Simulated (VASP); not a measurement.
# Rb3Cd (Fm-3m) in VASP: further runs, part 2 of 2

VASP 6.6.1.

### 6 Relaxation of cell and atoms, LDA

This run uses another cell than the first one, of 62.54 Å³/atom.

The input, INCAR:

```
SYSTEM = Rb3Cd
ALGO     = Normal         ! electronic algorithm
EDIFF    = 1E-6           ! SCF threshold, eV
EDIFFG   = -0.01          ! ionic threshold
ENCUT    = 600            ! plane-wave cutoff, eV
GGA      = CA             ! functional
IBRION   = 2              ! ionic algorithm
ISIF     = 3              ! what is computed and relaxed
ISMEAR   = -1             ! smearing method
LASPH    = .TRUE.         ! aspherical terms in the spheres
LCHARG   = .FALSE.        ! write CHGCAR
LREAL    = .FALSE.        ! projectors in reciprocal space
LWAVE    = .FALSE.        ! write WAVECAR
NELM     = 80             ! most SCF steps
NSW      = 80             ! ionic steps
PREC     = Accurate       ! precision mode
SIGMA    = 0.1            ! smearing width, eV
```

The input, KPOINTS:

```
k-points
0
G
  4 4 4
  0 0 0
```

The input, POSCAR:

```
Rb3Cd
1.0
    7.0724910000      0.0000000000      0.0000000000
    3.5362455000      6.1249568740      0.0000000000
    3.5362455000      2.0416522913      5.7746647201
Rb Cd
3 1
Direct
    0.2500000000      0.2500000000      0.2500000000
    0.7500000000      0.7500000000      0.7500000000
    0.5000000000      0.5000000000      0.5000000000
    0.0000000000      0.0000000000      0.0000000000
```

Potentials or basis: VASP PAW LDA potentials, release 64 (Rb_sv, Cd).

The run is started by

```console
cat potpaw_LDA.64/Rb_sv/POTCAR potpaw_LDA.64/Cd/POTCAR > POTCAR
mpirun -np 1 vasp_std > vasp.out
```

Wall time 3.6 min (1 thread of Intel Xeon 8481C, shared host); peak memory 0.4 GiB.

It converged, with:

```yaml
Free_energy: -4.4194 eV
Relaxed_volume: 50.14 Å³/atom
Relaxed_cell: a = 6.570 Å, b = 6.570 Å, c = 6.570 Å, α = 60.00°, β = 60.00°, γ = 60.00°
Space_group_after_relaxing_to_0.1_Å: Fm-3m (No. 225)
Energy_gained_by_relaxing: 39.4 meV/atom
Ionic_steps: 5
Pressure_after_relaxing: 0.0 GPa
Band_gap_on_the_k_mesh: zero (an odd number of electrons rules out a gap without spin polarisation)
```

The path:
| step | energy change (eV) | largest force (eV/Å) | pressure (GPa) | volume (Å³) |
| --- | --- | --- | --- | --- |
| 1 | 0.0000 | 0.0000 | -0.82 | 250.15 |
| 2 | -0.0556 | 0.0000 | -0.72 | 238.73 |
| 3 | -0.1541 | 0.0000 | -0.17 | 206.57 |
| 4 | -0.1573 | 0.0000 | 0.05 | 198.74 |
| 5 | -0.1575 | 0.0000 | 0.00 | 200.56 |

Final structure:
```cif
data_structure
_symmetry_space_group_name_H-M 'P 1'
_symmetry_Int_Tables_number 1
_cell_length_a 6.5703
_cell_length_b 6.5703
_cell_length_c 6.5703
_cell_angle_alpha 60.000
_cell_angle_beta 60.000
_cell_angle_gamma 60.000
_cell_volume 200.56
loop_
_atom_site_label
_atom_site_type_symbol
_atom_site_fract_x
_atom_site_fract_y
_atom_site_fract_z
_atom_site_occupancy
Rb1 Rb 0.25000 0.25000 0.25000 1
Rb2 Rb 0.75000 0.75000 0.75000 1
Rb3 Rb 0.50000 0.50000 0.50000 1
Cd1 Cd 0.00000 0.00000 0.00000 1
```

Levels at points of the mesh, in eV from the Fermi level:
| k point | band 17 | band 18 | band 19 | band 20 | band 21 | band 22 |
| --- | --- | --- | --- | --- | --- | --- |
| (0.00, 0.00, 0.00) | -8.59 | -4.03 | 0.61 | 0.61 | 0.61 | 0.72 |
| (0.50, 0.00, 0.00) | -8.59 | -3.37 | -1.26 | 0.45 | 0.45 | 1.66 |
| (0.50, 0.50, 0.00) | -8.59 | -3.27 | -0.95 | 0.35 | 0.72 | 0.72 |

Caveat: the volume moved by over 15 % at a fixed basis, so the end points are rough.

### 7 Relaxation of cell and atoms, PBEsol+D3(BJ)

This run uses another cell than the first one, of 62.54 Å³/atom.

The input, INCAR:

```
PREC = Accurate
ENCUT = 600
EDIFF = 1E-7
ISMEAR = -1
SIGMA = 0.1
LREAL = F
LASPH = T
NELM = 80
ALGO = Normal
ISIF = 3
LWAVE = F
LCHARG = F
GGA = PS
IVDW = 12
IBRION = 2
NSW = 80
EDIFFG = -0.01
```

The input, KPOINTS:

```
Automatic mesh
0
Gamma
  4 4 4
```

POSCAR is that of step 6.

Potentials or basis: VASP PAW PBE potentials, release 64 (Rb_sv, Cd).

The run is started by

```console
cat potpaw_PBE.64/Rb_sv/POTCAR potpaw_PBE.64/Cd/POTCAR > POTCAR
mpirun -np 1 vasp_std > vasp.out
```

Run time: 6.7 min. Hardware: 1 thread of Intel Xeon 8481C, shared host; peak memory 0.56 GiB.

Results (log left out):

```yaml
Free_energy: -4.7343 eV
Relaxed_volume: 50.17 Å³/atom
Relaxed_cell: a = 6.572 Å, b = 6.572 Å, c = 6.572 Å, α = 60.00°, β = 60.00°, γ = 60.00°
Space_group_after_relaxing_to_0.1_Å: Fm-3m (No. 225)
Energy_gained_by_relaxing: 37.7 meV/atom
Ionic_steps: 6
Pressure_after_relaxing: 0.0 GPa
Band_gap_on_the_k_mesh: zero (an odd number of electrons rules out a gap without spin polarisation)
Dispersion_energy_per_atom: -0.209 eV
```

The path:
```tsv
step	energy change (eV)	largest force (eV/Å)	pressure (GPa)	volume (Å³)
1	0.0000	0.0000	-0.80	250.15
2	-0.0526	0.0000	-0.70	239.00
3	-0.1373	0.0000	-0.32	213.50
4	-0.0209	0.0000	1.47	168.07
5	-0.1501	0.0000	-0.07	203.10
6	-0.1506	0.0000	0.00	200.68
```

Final structure:
```
CELL_PARAMETERS angstrom
6.57167 0.00000 0.00000
3.28584 5.69123 0.00000
3.28584 1.89708 5.36575
ATOMIC_POSITIONS crystal
Rb 0.25000 0.25000 0.25000
Rb 0.75000 0.75000 0.75000
Rb 0.50000 0.50000 0.50000
Cd 0.00000 0.00000 0.00000
```

Levels at points of the mesh, in eV from the Fermi level:
```csv
k point,band 15,band 16,band 17,band 18,band 19,band 20,band 21,band 22,band 23
"(0.00, 0.00, 0.00)",-8.58,-8.58,-8.58,-4.00,0.61,0.61,0.61,0.82,1.48
"(0.50, 0.00, 0.00)",-8.58,-8.57,-8.57,-3.34,-1.24,0.44,0.44,1.71,2.08
"(0.50, 0.50, 0.00)",-8.58,-8.58,-8.58,-3.24,-0.94,0.39,0.70,0.70,0.77
```

Caveat: the volume moved by over 15 % at a fixed basis, so the end points are rough; the PAW data sets were made with another functional, which shifts forces and pressure a little.

### 8 Summary

| task | level | potentials or basis | cell | cutoff (eV) | gap on the mesh (eV) | pressure (GPa) | relaxed volume (Å³/atom) |
| --- | --- | --- | --- | --- | --- | --- | --- |
| single point | LDA | VASP PAW LDA potentials, release 64 (Rb_sv, Cd) | a = 6.573 Å, angles 60.0°, 4 atoms | 520 | none | 0.0 | - |
| single point | PBEsol+D3(BJ) | VASP PAW PBE potentials, release 64 (Rb_sv, Cd) | a = 6.575 Å, angles 60.0°, 4 atoms | 520 | none | 0.0 | - |
| single point | PBEsol | VASP PAW PBE potentials, release 64 (Rb_sv, Cd) | a = 6.843 Å, angles 60.0°, 4 atoms | 520 | none | 0.0 | - |
| relaxation of cell and atoms | PBEsol | VASP PAW PBE potentials, release 64 (Rb_sv, Cd) | relaxed from a = 7.072 Å, angles 60.0°, 4 atoms | 600 | none | 0.0 | 56.23 |
| relaxation of cell and atoms | LDA | VASP PAW LDA potentials, release 64 (Rb_sv, Cd) | relaxed from a = 7.072 Å, angles 60.0°, 4 atoms | 600 | none | 0.0 | 50.14 |
| relaxation of cell and atoms | PBEsol+D3(BJ) | VASP PAW PBE potentials, release 64 (Rb_sv, Cd) | relaxed from a = 7.072 Å, angles 60.0°, 4 atoms | 600 | none | 0.0 | 50.17 |

Alike in all rows: no spin polarisation; k mesh 4 × 4 × 4; smearing fermi-dirac 0.1 eV.

Caveats: the PAW data sets were made with another functional, which shifts forces and pressure a little (at least some runs); the volume moved by over 15 % at a fixed basis, so the end points are rough (at least some runs).

Total energies depend on the potentials used, so only differences within one code and one set of settings carry meaning.
